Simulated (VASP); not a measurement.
# ScCu (Pm-3m) in VASP: single point with r2SCAN

Aim: the single point of ScCu with r2SCAN.

Program: VASP 6.6.1. These are calculated values, not measurements. Logs are shortened: lines on timing, memory, paths and dates and some standing lists are left out, and cuts for length are marked.

### Step 1. The cell of the first run

It takes space group Pm-3m (No. 221, cubic). Conventional cell: a = 3.256 Å, b = 3.256 Å, c = 3.256 Å, α = 90.00°, β = 90.00°, γ = 90.00°. Within 3.7 Å of Sc (site symmetry m-3m) lie 8 Cu at 2.82 Å and 6 Sc at 3.26 Å. Cu (site symmetry m-3m) has 8 Sc at 2.82 Å and 6 Cu at 3.26 Å within 3.7 Å.

### Step 2. Single point, r2SCAN

Input file POSCAR:

```
ScCu
1.0
    3.2560000000      0.0000000000      0.0000000000
    0.0000000000      3.2560000000      0.0000000000
    0.0000000000      0.0000000000      3.2560000000
Sc Cu
1 1
Direct
    0.5000000000      0.5000000000      0.5000000000
    0.0000000000      0.0000000000      0.0000000000
```

Input file INCAR.step1:

```
SYSTEM = ScCu
ALGO = Normal
EDIFF = 1E-4
ENCUT = 520
GGA = PE
ISMEAR = 0
LASPH = .TRUE.
LCHARG = .FALSE.
LREAL = .FALSE.
LWAVE = .TRUE.
NBANDS = 18
NELM = 80
PREC = Accurate
SIGMA = 0.15
```

Input file INCAR.step2:

```
SYSTEM = ScCu
ALGO = Normal
EDIFF = 1E-6
ENCUT = 520
ISIF = 2
ISMEAR = 0
ISTART = 1
LASPH = .TRUE.
LCHARG = .FALSE.
LMIXTAU = .TRUE.
LREAL = .FALSE.
LWAVE = .FALSE.
METAGGA = R2SCAN
NBANDS = 18
NELM = 80
PREC = Accurate
SIGMA = 0.15
```

Input file KPOINTS:

```
k-points
0
G
  16 16 16
  0 0 0
```

Potentials or basis: VASP PAW PBE potentials, release 64 (Sc_sv, Cu).

Launch:

```sh
> cat potpaw_PBE.64/Sc_sv/POTCAR potpaw_PBE.64/Cu/POTCAR > POTCAR
> cp INCAR.step1 INCAR
> mpirun -np 1 vasp_std > vasp.out
> cp INCAR.step2 INCAR
> mpirun -np 1 vasp_std > vasp.out
```

OUTCAR:

```text
SYSTEM = ScCu
   EDIFF = 1E-6
   ENCUT = 520
   ISIF = 2
   ISMEAR = 0
   ISTART = 1
   LASPH = .TRUE.
   LREAL = .FALSE.
   METAGGA = R2SCAN
   NELM = 80
   PREC = Accurate

 ion  position               nearest neighbor table
   1  0.500  0.500  0.500-   2 2.82   2 2.82   2 2.82   2 2.82   2 2.82   2 2.82   2 2.82   2 2.82

   2  0.000  0.000  0.000-   1 2.82   1 2.82   1 2.82   1 2.82   1 2.82   1 2.82   1 2.82   1 2.82

  LATTYP: Found a simple cubic cell.
 ALAT       =     3.2560000000

  Lattice vectors:

 A1 = (   3.2560000000,   0.0000000000,   0.0000000000)
 A2 = (   0.0000000000,   3.2560000000,   0.0000000000)
 A3 = (   0.0000000000,   0.0000000000,   3.2560000000)

Analysis of symmetry for initial positions (statically):
=====================================================================
 Subroutine PRICEL returns:
 Original cell was already a primitive cell.

 Routine SETGRP: Setting up the symmetry group for a
 simple cubic supercell.

 Subroutine GETGRP returns: Found 48 space group operations
 (whereof 48 operations were pure point group operations)
 out of a pool of 48 trial point group operations.

The static configuration has the point symmetry O_h .

Analysis of symmetry for dynamics (positions and initial velocities):
=====================================================================
 Subroutine PRICEL returns:
 Original cell was already a primitive cell.

 Routine SETGRP: Setting up the symmetry group for a
 simple cubic supercell.

 Subroutine GETGRP returns: Found 48 space group operations
 (whereof 48 operations were pure point group operations)
 out of a pool of 48 trial point group operations.

The dynamic configuration has the point symmetry O_h .

 Subroutine INISYM returns: Found 48 space group operations
 (whereof 48 operations are pure point group operations),
 and found     1 'primitive' translations

----------------------------------------------------------------------------------------

                                     Primitive cell

  volume of cell :      34.5186

  direct lattice vectors                    reciprocal lattice vectors
     3.256000000  0.000000000  0.000000000     0.307125307  0.000000000  0.000000000
     0.000000000  3.256000000  0.000000000     0.000000000  0.307125307  0.000000000
     0.000000000  0.000000000  3.256000000     0.000000000  0.000000000  0.307125307

  length of vectors
     3.256000000  3.256000000  3.256000000     0.307125307  0.307125307  0.307125307

  position of ions in fractional coordinates (direct lattice)
     0.500000000  0.500000000  0.500000000
     0.000000000  0.000000000  0.000000000

  ion indices of the primitive-cell ions
   primitive index   ion index
                 1           1
                 2           2

----------------------------------------------------------------------------------------

 KPOINTS: k-points

Automatic generation of k-mesh.
 Grid dimensions read from file:
 generate k-points for:   16   16   16

 Generating k-lattice:

  Cartesian coordinates                     Fractional coordinates (reciprocal lattice)
     0.019195332  0.000000000  0.000000000     0.062500000  0.000000000  0.000000000
     0.000000000  0.019195332  0.000000000     0.000000000  0.062500000  0.000000000
     0.000000000  0.000000000  0.019195332     0.000000000  0.000000000  0.062500000

  Length of vectors
     0.019195332  0.019195332  0.019195332

  Shift w.r.t. Gamma in fractional coordinates (k-lattice)
     0.000000000  0.000000000  0.000000000

 Subroutine IBZKPT returns following result:
 ===========================================

 Found    165 irreducible k-points:

 Following reciprocal coordinates:
            Coordinates               Weight
  0.000000  0.000000  0.000000      1.000000
  0.062500  0.000000  0.000000      6.000000
  0.125000  0.000000  0.000000      6.000000
  0.187500  0.000000  0.000000      6.000000
  0.250000  0.000000  0.000000      6.000000
  0.312500  0.000000  0.000000      6.000000
[... 16 lines left out ...]
  0.437500  0.125000  0.000000     24.000000
  0.500000  0.125000  0.000000     12.000000
 [... further k-points ...]
   k-points           NKPTS =    165   k-points in BZ     NKDIM =    165   number of bands    NBANDS=     18
   number of dos      NEDOS =    301   number of ions     NIONS =      2
   total plane-waves  NPLWV =  13824
   dimension x,y,z NGX =    24 NGY =   24 NGZ =   24
   dimension x,y,z NGXF=    48 NGYF=   48 NGZF=   48
   ions per type =               1   1
   NGX,Y,Z   is equivalent  to a cutoff of  12.25, 12.25, 12.25 a.u.
   NGXF,Y,Z  is equivalent  to a cutoff of  24.51, 24.51, 24.51 a.u.
 SYSTEM =  ScCu
   PREC   = accura    normal or accurate (medium, high low for compatibility)
   ISTART =      1    job   : 0-new  1-cont  2-samecut
   ICHARG =      0    charge: 1-file 2-atom 10-const
   ISPIN  =      1    spin polarized calculation?
   LNONCOLLINEAR =      F non collinear calculations
   LSORBIT =      F    spin-orbit coupling
   LASPH  =      T    aspherical Exc in radial PAW
   ENCUT  =  520.0 eV  38.22 Ry    6.18 a.u.   6.05  6.05  6.05*2*pi/ulx,y,z
   NELM   =     80;   NELMIN=  2; NELMDL=  0     # of ELM steps
   EDIFF  = 0.1E-05   stopping-criterion for ELM
   LREAL  =      F    real-space projection
   EDIFFG = 0.1E-04   stopping-criterion for IOM
   NSW    =      0    number of steps for IOM
   IBRION =     -1    ionic relax: 0-MD 1-quasi-New 2-CG
   NFREE  =      0    steps in history (QN), initial steepest desc. (CG)
   ISIF   =      2    stress and relaxation
   ISYM   =      2    0-nonsym 1-usesym 2-fastsym
   POTIM  = 0.5000    time-step for ionic-motion
   TEBEG  =    0.0;   TEEND  =   0.0 temperature during run
   PSTRESS=    0.0 pullay stress
   NELECT =      22.0000    total number of electrons
   NUPDOWN=      -1.0000    fix difference up-down
   EMIN   =  10.00;   EMAX   =-10.00  energy-range for DOS
   EFERMI =   0.00;   METHOD = LEGACY
   ISMEAR =     0;   SIGMA  =   0.15  broadening in eV -4-tet -1-fermi 0-gaus
   EFERMI_NEDOS =   21; number of points for ismear=-14 and -15
   IALGO  =     38    algorithm
   IMIX   =      4    mixing-type and parameters
     AMIX     =   0.40;   BMIX     =  1.00
     AMIX_MAG =   1.60;   BMIX_MAG =  1.00
  volume/ion in A,a.u.               =      17.26       116.47
  Fermi-wavevector in a.u.,A,eV,Ry     =   1.408850  2.662340 27.005625  1.984857
  Thomas-Fermi vector in A             =   2.530966
   LORBIT       =      0    0 simple, 1 ext, 2 COOP (PROOUT), +10 PAW based schemes
   METAGGA = R2SCAN    functional components
   LHFCALC =     F    Hartree Fock is set to
   AEXX    =    0.0000 exact exchange contribution
   IVDW    =     0    specifies the selected vdW correction
   LEPSILON=     F    determine dielectric tensor
   LRPA    =     F    only Hartree local field effects (RPA)
 non-spin polarized calculation
 Gauss-broadening in eV      SIGMA  =   0.15
  energy-cutoff  :      520.00
  volume of cell :       34.52
 maximum number of plane-waves:       952
   NGX = 13   NGY = 13   NGZ = 13

 number of electron      21.9999972 magnetization

 Free energy of the ion-electron system (eV)
  ---------------------------------------------------
  ext. energy  EPLUGINS =         0.00000000
  ---------------------------------------------------
  free energy    TOTEN  =       -22.74871717 eV

  energy without entropy =      -22.73496357  energy(sigma->0) =      -22.74184037

 E-fermi :   5.4712     XC(G=0): -11.9854

 val. band max:        5.4508025019   @ k =   0.3125   0.3125   0.1250
 cond. band min:       5.4749037517   @ k =   0.3125   0.3125   0.2500
 fundamental gap:      0.0241012498
 Fermi energy:         5.4711886452

 k-point     1 :       0.0000    0.0000    0.0000
  band No.  band energies     occupation
      1     -46.3684      2.00000
      2     -23.9119      2.00000
      3     -23.9119      2.00000
      4     -23.9119      2.00000
      5      -2.0071      2.00000
      6       1.4900      2.00000
[... 10 lines left out ...]
     17      12.5724      0.00000
     18      12.5724      0.00000

 k-point     2 :       0.0625    0.0000    0.0000
  band No.  band energies     occupation
      1     -46.3675      2.00000
      2     -23.9211      2.00000
      3     -23.9112      2.00000
      4     -23.9112      2.00000
      5      -1.9403      2.00000
      6       1.5044      2.00000
[... 10 lines left out ...]
     17      12.7525      0.00000
     18      12.7525      0.00000

 k-point     3 :       0.1250    0.0000    0.0000
  band No.  band energies     occupation
      1     -46.3652      2.00000
      2     -23.9471      2.00000
      3     -23.9090      2.00000
      4     -23.9090      2.00000
      5      -1.7421      2.00000
      6       1.5459      2.00000
[... 10 lines left out ...]
     17      13.2346      0.00000
     18      13.2346      0.00000

 k-point     4 :       0.1875    0.0000    0.0000
  band No.  band energies     occupation
      1     -46.3616      2.00000
      2     -23.9858      2.00000
      3     -23.9057      2.00000
      4     -23.9057      2.00000
      5      -1.4193      2.00000
      6       1.6095      2.00000
[... 375 lines left out ...]
      4     -23.8915      2.00000
      5       0.2935      2.00000
      6       1.8253      2.00000
[... 10 lines left out ...]
     17      14.7268      0.00000
     18      16.7982      0.00000

 k-point    23 :       0.4375    0.1250    0.0000
  band No.  band energies     occupation
      1     -46.3443      2.00000
      2     -24.1338      2.00000
      3     -23.9252      2.00000
      4     -23.8893      2.00000
      5       0.7756      2.00000
      6       1.8460      2.00000
[... 10 lines left out ...]
     17      15.2915      0.00000
     18      17.4688      0.00000

 k-point    24 :       0.5000    0.1250    0.0000
  band No.  band energies     occupation
      1     -46.3435      2.00000
      2     -24.1425      2.00000
      3     -23.9243      2.00000
      4     -23.8885      2.00000
      5       0.9895      2.00000
      6       1.8385      2.00000
[... 10 lines left out ...]
     17      15.5458      0.00000
     18      17.4097      0.00000

 [... further k-points ...]

------------------------ aborting loop because EDIFF is reached ----------------------------------------

  FORCE on cell =-STRESS in cart. coord.  units (eV):
  Direction    XX          YY          ZZ          XY          YZ          ZX
  --------------------------------------------------------------------------------------
  -------------------------------------------------------------------------------------
  Total       -0.2548173     -0.2548173     -0.2548173     -0.0000000      0.0000000      0.0000000
  in kB      -11.8273200    -11.8273200    -11.8273200     -0.0000000      0.0000000      0.0000000
  external PRESSURE =     -11.8273200 kB  Pullay stress =       0.0000000 kB

 VOLUME and BASIS-vectors are now :
 -----------------------------------------------------------------------------
  energy-cutoff  :      520.00
  volume of cell :       34.52
      direct lattice vectors                 reciprocal lattice vectors
     3.256000000  0.000000000  0.000000000     0.307125307  0.000000000  0.000000000
     0.000000000  3.256000000  0.000000000     0.000000000  0.307125307  0.000000000
     0.000000000  0.000000000  3.256000000     0.000000000  0.000000000  0.307125307

 POSITION                                       TOTAL-FORCE (eV/Angst)
 -----------------------------------------------------------------------------------
      1.62800      1.62800      1.62800         0.000000      0.000000      0.000000
      0.00000      0.00000      0.00000         0.000000      0.000000      0.000000
 -----------------------------------------------------------------------------------
    total drift:                                0.000000      0.000000     -0.000000

  FREE ENERGIE OF THE ION-ELECTRON SYSTEM (eV)
  ---------------------------------------------------
  free  energy   TOTEN  =       -22.7487171672 eV

  energy  without entropy=      -22.7349635671  energy(sigma->0) =      -22.74184037
```

Wall time 7.6 min (1 thread of Intel Xeon 8259CL, shared host); peak memory 0.23 GiB.

What came out:

| Item | Value |
| --- | --- |
| Free energy | -22.7487 eV |
| Pressure | -1.2 GPa |
| Band gap on the k mesh | zero (bands 11 and 12 overlap by 2.22 eV) |

Caveat: the PAW data sets were made with another functional, which shifts forces and pressure a little.

The gap in the log of VASP goes by the Fermi energy; the results here count the filled bands.